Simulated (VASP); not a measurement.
# YScO3 (P6_3/mmc) in VASP: single point with PBEsol

Aim: the single point of YScO3 with PBEsol.

All numbers are computed with VASP 6.6.1; they aren't measurements. Logs are shortened: lines on timing, memory, paths and dates and some standing lists are left out, and cuts for length are marked.

**1. Starting point**

It takes space group P6_3/mmc (No. 194, hexagonal). Conventional cell: a = 3.591 Å, b = 3.591 Å, c = 12.444 Å, α = 90.00°, β = 90.00°, γ = 120.00°. Y (site symmetry -3m) has 6 O at 2.32 Å as nearest neighbours. Sc (site symmetry -6m2) has 5 O at 2.07 to 2.08 Å as nearest neighbours. Around O (site symmetry 3m) lie 1 Sc at 2.08 Å and 3 Y at 2.32 Å. Around O (site symmetry -6m2) lie 3 Sc at 2.07 Å.

The cell comes from a database or a generator and needn't be the stable form of this composition.

**2. Single point, PBEsol**

Input file INCAR:

```
SYSTEM = YScO3
PREC = Accurate ; ENCUT = 520
EDIFF = 1E-7 ; ISMEAR = 0
SIGMA = 0.01 ; LREAL = .False.
LASPH = .True. ; NELM = 60
ALGO = Normal ; ISIF = 2
LWAVE = .False. ; LCHARG = .False.
GGA = PS ; NBANDS = 51
```

Input file KPOINTS:

```
regular mesh
0
Gamma
  6 6 2
  0 0 0
```

Input file POSCAR:

```
YScO3
1.0
    3.5905900000      0.0000000000      0.0000000000
   -1.7952950000      3.1095420000      0.0000000000
    0.0000000000      0.0000000000     12.4442390000
Y Sc O
2 2 6
Direct
    0.0000000000      0.0000000000      0.5000000000
    0.0000000000      0.0000000000      0.0000000000
    0.6666670000      0.3333330000      0.7500000000
    0.3333330000      0.6666670000      0.2500000000
    0.6666670000      0.3333330000      0.5830930000
    0.6666670000      0.3333330000      0.9169070000
    0.0000000000      0.0000000000      0.7500000000
    0.0000000000      0.0000000000      0.2500000000
    0.3333330000      0.6666670000      0.4169070000
    0.3333330000      0.6666670000      0.0830930000
```

Potentials or basis: VASP PAW PBE potentials, release 64 (Y_sv, Sc_sv, O).

Run with:

```bash
cat potpaw_PBE.64/Y_sv/POTCAR potpaw_PBE.64/Sc_sv/POTCAR potpaw_PBE.64/O/POTCAR > POTCAR
mpirun -np 1 vasp_std > vasp.out
```

OUTCAR:

```text
SYSTEM = YScO3
   PREC = Accurate
   ENCUT = 520
   EDIFF = 1E-7
   ISMEAR = 0
   LREAL = .False.
   LASPH = .True.
   NELM = 60
   ISIF = 2
   GGA = PS

 ion  position               nearest neighbor table
   1  0.000  0.000  0.500-   5 2.32   9 2.32   9 2.32   5 2.32   5 2.32   9 2.32   8 3.11   7 3.11
                             3 3.74   4 3.74   4 3.74   3 3.74   4 3.74   3 3.74
   2  0.000  0.000  0.000-   6 2.32  10 2.32  10 2.32   6 2.32   6 2.32  10 2.32   8 3.11   7 3.11
                             3 3.74   4 3.74   4 3.74   3 3.74   4 3.74   3 3.74
   3  0.667  0.333  0.750-   7 2.07   7 2.07   7 2.07   5 2.08   6 2.08   1 3.74   2 3.74   2 3.74
                             1 3.74   2 3.74   1 3.74
   4  0.333  0.667  0.250-   8 2.07   8 2.07   8 2.07  10 2.08   9 2.08   1 3.74   2 3.74   2 3.74
                             1 3.74   2 3.74   1 3.74
   5  0.667  0.333  0.583-   3 2.08   1 2.32   1 2.32   1 2.32
   6  0.667  0.333  0.917-   3 2.08   2 2.32   2 2.32   2 2.32
   7  0.000  0.000  0.750-   3 2.07   3 2.07   3 2.07   1 3.11   2 3.11
   8  0.000  0.000  0.250-   4 2.07   4 2.07   4 2.07   1 3.11   2 3.11
   9  0.333  0.667  0.417-   4 2.08   1 2.32   1 2.32   1 2.32
  10  0.333  0.667  0.083-   4 2.08   2 2.32   2 2.32   2 2.32

  LATTYP: Found a hexagonal cell.
 ALAT       =     3.5905900000
 C/A-ratio  =     3.4657922514

  Lattice vectors:

 A1 = (   3.5905900000,   0.0000000000,   0.0000000000)
 A2 = (  -1.7952950000,   3.1095420000,   0.0000000000)
 A3 = (   0.0000000000,   0.0000000000,  12.4442390000)

Analysis of symmetry for initial positions (statically):
=====================================================================
 Subroutine PRICEL returns:
 Original cell was already a primitive cell.

 Routine SETGRP: Setting up the symmetry group for a
 hexagonal supercell.

 Subroutine GETGRP returns: Found 24 space group operations
 (whereof 12 operations were pure point group operations)
 out of a pool of 24 trial point group operations.

The static configuration has the point symmetry D_3d.
 The point group associated with its full space group is D_6h.

Analysis of symmetry for dynamics (positions and initial velocities):
=====================================================================
 Subroutine PRICEL returns:
 Original cell was already a primitive cell.

 Routine SETGRP: Setting up the symmetry group for a
 hexagonal supercell.

 Subroutine GETGRP returns: Found 24 space group operations
 (whereof 12 operations were pure point group operations)
 out of a pool of 24 trial point group operations.

The dynamic configuration has the point symmetry D_3d.
 The point group associated with its full space group is D_6h.

 Subroutine INISYM returns: Found 24 space group operations
 (whereof 12 operations are pure point group operations),
 and found     1 'primitive' translations

----------------------------------------------------------------------------------------

                                     Primitive cell

  volume of cell :     138.9411

  direct lattice vectors                    reciprocal lattice vectors
     3.590590000  0.000000000  0.000000000     0.278505761  0.160795384  0.000000000
    -1.795295000  3.109542000  0.000000000     0.000000000  0.321590768  0.000000000
     0.000000000  0.000000000 12.444239000     0.000000000  0.000000000  0.080358469

  length of vectors
     3.590590000  3.590589866 12.444239000     0.321590756  0.321590768  0.080358469

  position of ions in fractional coordinates (direct lattice)
     0.000000000  0.000000000  0.500000000
     0.000000000  0.000000000  0.000000000
     0.666667000  0.333333000  0.750000000
     0.333333000  0.666667000  0.250000000
     0.666667000  0.333333000  0.583093000
     0.666667000  0.333333000  0.916907000
     0.000000000  0.000000000  0.750000000
     0.000000000  0.000000000  0.250000000
     0.333333000  0.666667000  0.416907000
     0.333333000  0.666667000  0.083093000

  ion indices of the primitive-cell ions
   primitive index   ion index
                 1           1
                 2           2
                 3           3
                 4           4
                 5           5
                 6           6
                 7           7
                 8           8
                 9           9
                10          10

----------------------------------------------------------------------------------------

 KPOINTS: regular mesh

Automatic generation of k-mesh.
 Grid dimensions read from file:
 generate k-points for:    6    6    2

 Generating k-lattice:

  Cartesian coordinates                     Fractional coordinates (reciprocal lattice)
     0.046417627  0.026799231  0.000000000     0.166666667  0.000000000  0.000000000
     0.000000000  0.053598461  0.000000000     0.000000000  0.166666667  0.000000000
     0.000000000  0.000000000  0.040179235     0.000000000  0.000000000  0.500000000

  Length of vectors
     0.053598459  0.053598461  0.040179235

  Shift w.r.t. Gamma in fractional coordinates (k-lattice)
     0.000000000  0.000000000  0.000000000

 Subroutine IBZKPT returns following result:
 ===========================================

 Found     14 irreducible k-points:

 Following reciprocal coordinates:
            Coordinates               Weight
  0.000000  0.000000  0.000000      1.000000
  0.166667  0.000000  0.000000      6.000000
  0.333333  0.000000  0.000000      6.000000
  0.500000  0.000000  0.000000      3.000000
  0.166667  0.166667  0.000000      6.000000
  0.333333  0.166667  0.000000     12.000000
  0.333333  0.333333  0.000000      2.000000
  0.000000  0.000000  0.500000      1.000000
  0.166667  0.000000  0.500000      6.000000
  0.333333  0.000000  0.500000      6.000000
  0.500000  0.000000  0.500000      3.000000
  0.166667  0.166667  0.500000      6.000000
  0.333333  0.166667  0.500000     12.000000
  0.333333  0.333333  0.500000      2.000000
   k-points           NKPTS =     14   k-points in BZ     NKDIM =     14   number of bands    NBANDS=     51
   number of dos      NEDOS =    301   number of ions     NIONS =     10
   total plane-waves  NPLWV =  75264
   dimension x,y,z NGX =    28 NGY =   28 NGZ =   96
   dimension x,y,z NGXF=    56 NGYF=   56 NGZF=  192
   ions per type =               2   2   6
   NGX,Y,Z   is equivalent  to a cutoff of  12.96, 12.96, 12.82 a.u.
   NGXF,Y,Z  is equivalent  to a cutoff of  25.93, 25.93, 25.65 a.u.
 SYSTEM =  YScO3
   PREC   = accura    normal or accurate (medium, high low for compatibility)
   ISTART =      0    job   : 0-new  1-cont  2-samecut
   ICHARG =      2    charge: 1-file 2-atom 10-const
   ISPIN  =      1    spin polarized calculation?
   LNONCOLLINEAR =      F non collinear calculations
   LSORBIT =      F    spin-orbit coupling
   LASPH  =      T    aspherical Exc in radial PAW
   ENCUT  =  520.0 eV  38.22 Ry    6.18 a.u.   6.68  6.68 23.14*2*pi/ulx,y,z
   NELM   =     60;   NELMIN=  2; NELMDL= -5     # of ELM steps
   EDIFF  = 0.1E-06   stopping-criterion for ELM
   LREAL  =      F    real-space projection
   EDIFFG = 0.1E-05   stopping-criterion for IOM
   NSW    =      0    number of steps for IOM
   IBRION =     -1    ionic relax: 0-MD 1-quasi-New 2-CG
   NFREE  =      0    steps in history (QN), initial steepest desc. (CG)
   ISIF   =      2    stress and relaxation
   ISYM   =      2    0-nonsym 1-usesym 2-fastsym
   POTIM  = 0.5000    time-step for ionic-motion
   TEBEG  =    0.0;   TEEND  =   0.0 temperature during run
   PSTRESS=    0.0 pullay stress
   NELECT =      80.0000    total number of electrons
   NUPDOWN=      -1.0000    fix difference up-down
   EMIN   =  10.00;   EMAX   =-10.00  energy-range for DOS
   EFERMI =   0.00;   METHOD = LEGACY
   ISMEAR =     0;   SIGMA  =   0.01  broadening in eV -4-tet -1-fermi 0-gaus
   EFERMI_NEDOS =   21; number of points for ismear=-14 and -15
   IALGO  =     38    algorithm
   IMIX   =      4    mixing-type and parameters
     AMIX     =   0.40;   BMIX     =  1.00
     AMIX_MAG =   1.60;   BMIX_MAG =  1.00
  volume/ion in A,a.u.               =      13.89        93.76
  Fermi-wavevector in a.u.,A,eV,Ry     =   1.361950  2.573713 25.237568  1.854909
  Thomas-Fermi vector in A             =   2.488482
   LORBIT       =      0    0 simple, 1 ext, 2 COOP (PROOUT), +10 PAW based schemes
   GGA     = PS    functional components
   LHFCALC =     F    Hartree Fock is set to
   AEXX    =    0.0000 exact exchange contribution
   IVDW    =     0    specifies the selected vdW correction
   LEPSILON=     F    determine dielectric tensor
   LRPA    =     F    only Hartree local field effects (RPA)
 non-spin polarized calculation
 Gauss-broadening in eV      SIGMA  =   0.01
  energy-cutoff  :      520.00
  volume of cell :      138.94
 maximum number of plane-waves:      3803
 NGX is ok and might be reduce to    28
   NGX = 13   NGY = 13   NGZ = 47

 number of electron      80.0000012 magnetization

 Free energy of the ion-electron system (eV)
  ---------------------------------------------------
  ext. energy  EPLUGINS =         0.00000000
  ---------------------------------------------------
  free energy    TOTEN  =       -94.05303060 eV

  energy without entropy =      -94.05303060  energy(sigma->0) =      -94.05303060

 E-fermi :   1.9691     XC(G=0): -10.6466

 val. band max:        1.9084066517   @ k =   0.3333   0.3333   0.0000
 cond. band min:       5.0729157450   @ k =   0.3333   0.3333   0.0000
 fundamental gap:      3.1645090933
 Fermi energy:         1.9691193150

 k-point     1 :       0.0000    0.0000    0.0000
  band No.  band energies     occupation
      1     -45.2813      2.00000
      2     -45.2813      2.00000
      3     -37.9071      2.00000
      4     -37.9070      2.00000
      5     -24.0408      2.00000
      6     -24.0361      2.00000
[... 43 lines left out ...]
     50       8.0542      0.00000
     51       8.2890      0.00000

 k-point     2 :       0.1667    0.0000    0.0000
  band No.  band energies     occupation
      1     -45.2766      2.00000
      2     -45.2766      2.00000
      3     -37.8923      2.00000
      4     -37.8922      2.00000
      5     -24.0994      2.00000
      6     -24.0992      2.00000
[... 43 lines left out ...]
     50       8.3275      0.00000
     51       8.3705      0.00000

 k-point     3 :       0.3333    0.0000    0.0000
  band No.  band energies     occupation
      1     -45.2672      2.00000
      2     -45.2672      2.00000
      3     -37.8625      2.00000
      4     -37.8624      2.00000
      5     -24.2506      2.00000
      6     -24.2501      2.00000
[... 43 lines left out ...]
     50       8.1656      0.00000
     51       8.1754      0.00000
[... 487 lines left out ...]
 k-point    13 :       0.3333    0.1667    0.5000
  band No.  band energies     occupation
      1     -45.2625      2.00000
      2     -45.2625      2.00000
      3     -37.8475      2.00000
      4     -37.8475      2.00000
      5     -24.2981      2.00000
      6     -24.2981      2.00000
[... 43 lines left out ...]
     50       7.9466      0.00000
     51       8.2197      0.00000

 k-point    14 :       0.3333    0.3333    0.5000
  band No.  band energies     occupation
      1     -45.2601      2.00000
      2     -45.2601      2.00000
      3     -37.8400      2.00000
      4     -37.8400      2.00000
      5     -24.3025      2.00000
      6     -24.3025      2.00000
[... 43 lines left out ...]
     50       8.0364      0.00000
     51       8.2498      0.00000

------------------------ aborting loop because EDIFF is reached ----------------------------------------

  FORCE on cell =-STRESS in cart. coord.  units (eV):
  Direction    XX          YY          ZZ          XY          YZ          ZX
  --------------------------------------------------------------------------------------
  -------------------------------------------------------------------------------------
  Total       -5.5161680     -5.5161675     -5.1676757      0.0000000      0.0000000     -0.0000000
  in kB      -63.6088411    -63.6088347    -59.5902548      0.0000000      0.0000000     -0.0000000
  external PRESSURE =     -62.2693102 kB  Pullay stress =       0.0000000 kB

 VOLUME and BASIS-vectors are now :
 -----------------------------------------------------------------------------
  energy-cutoff  :      520.00
  volume of cell :      138.94
      direct lattice vectors                 reciprocal lattice vectors
     3.590590000  0.000000000  0.000000000     0.278505761  0.160795384  0.000000000
    -1.795295000  3.109542000  0.000000000     0.000000000  0.321590768  0.000000000
     0.000000000  0.000000000 12.444239000     0.000000000  0.000000000  0.080358469

 POSITION                                       TOTAL-FORCE (eV/Angst)
 -----------------------------------------------------------------------------------
      0.00000      0.00000      6.22212         0.000000      0.000000      0.000000
      0.00000      0.00000      0.00000         0.000000      0.000000      0.000000
      1.79530      1.03651      9.33318        -0.000000     -0.000000     -0.000000
     -0.00000      2.07303      3.11106        -0.000000      0.000000     -0.000000
      1.79530      1.03651      7.25615        -0.000000      0.000000     -0.174818
      1.79530      1.03651     11.41021        -0.000000      0.000000      0.174818
      0.00000      0.00000      9.33318         0.000000      0.000000     -0.000000
      0.00000      0.00000      3.11106        -0.000000     -0.000000     -0.000000
     -0.00000      2.07303      5.18809         0.000000     -0.000000      0.174818
     -0.00000      2.07303      1.03403         0.000000     -0.000000     -0.174818
 -----------------------------------------------------------------------------------
    total drift:                                0.000000      0.000000      0.000000

  FREE ENERGIE OF THE ION-ELECTRON SYSTEM (eV)
  ---------------------------------------------------
  free  energy   TOTEN  =       -94.0530306018 eV

  energy  without entropy=      -94.0530306018  energy(sigma->0) =      -94.05303060
```

Run time: 97 s. Hardware: 1 thread of AMD EPYC 9R45 (Zen 5), shared host; peak memory 0.28 GiB.

What came out:

| Item | Value |
| --- | --- |
| Free energy | -94.0530 eV |
| Pressure | -6.2 GPa |
| Largest force | 0.175 eV/Å |
| Band gap on the k mesh | 3.16 eV, direct |

Forces on the atoms (eV/Å):
```
Y    0.000  0.000  0.000
Y    0.000  0.000  0.000
Sc   0.000  0.000  0.000
Sc   0.000  0.000  0.000
O    0.000  0.000 -0.175
O    0.000  0.000  0.175
O    0.000  0.000  0.000
O    0.000  0.000  0.000
O    0.000  0.000  0.175
O    0.000  0.000 -0.175
```

Caveat: the PAW data sets were made with another functional, which shifts forces and pressure a little.
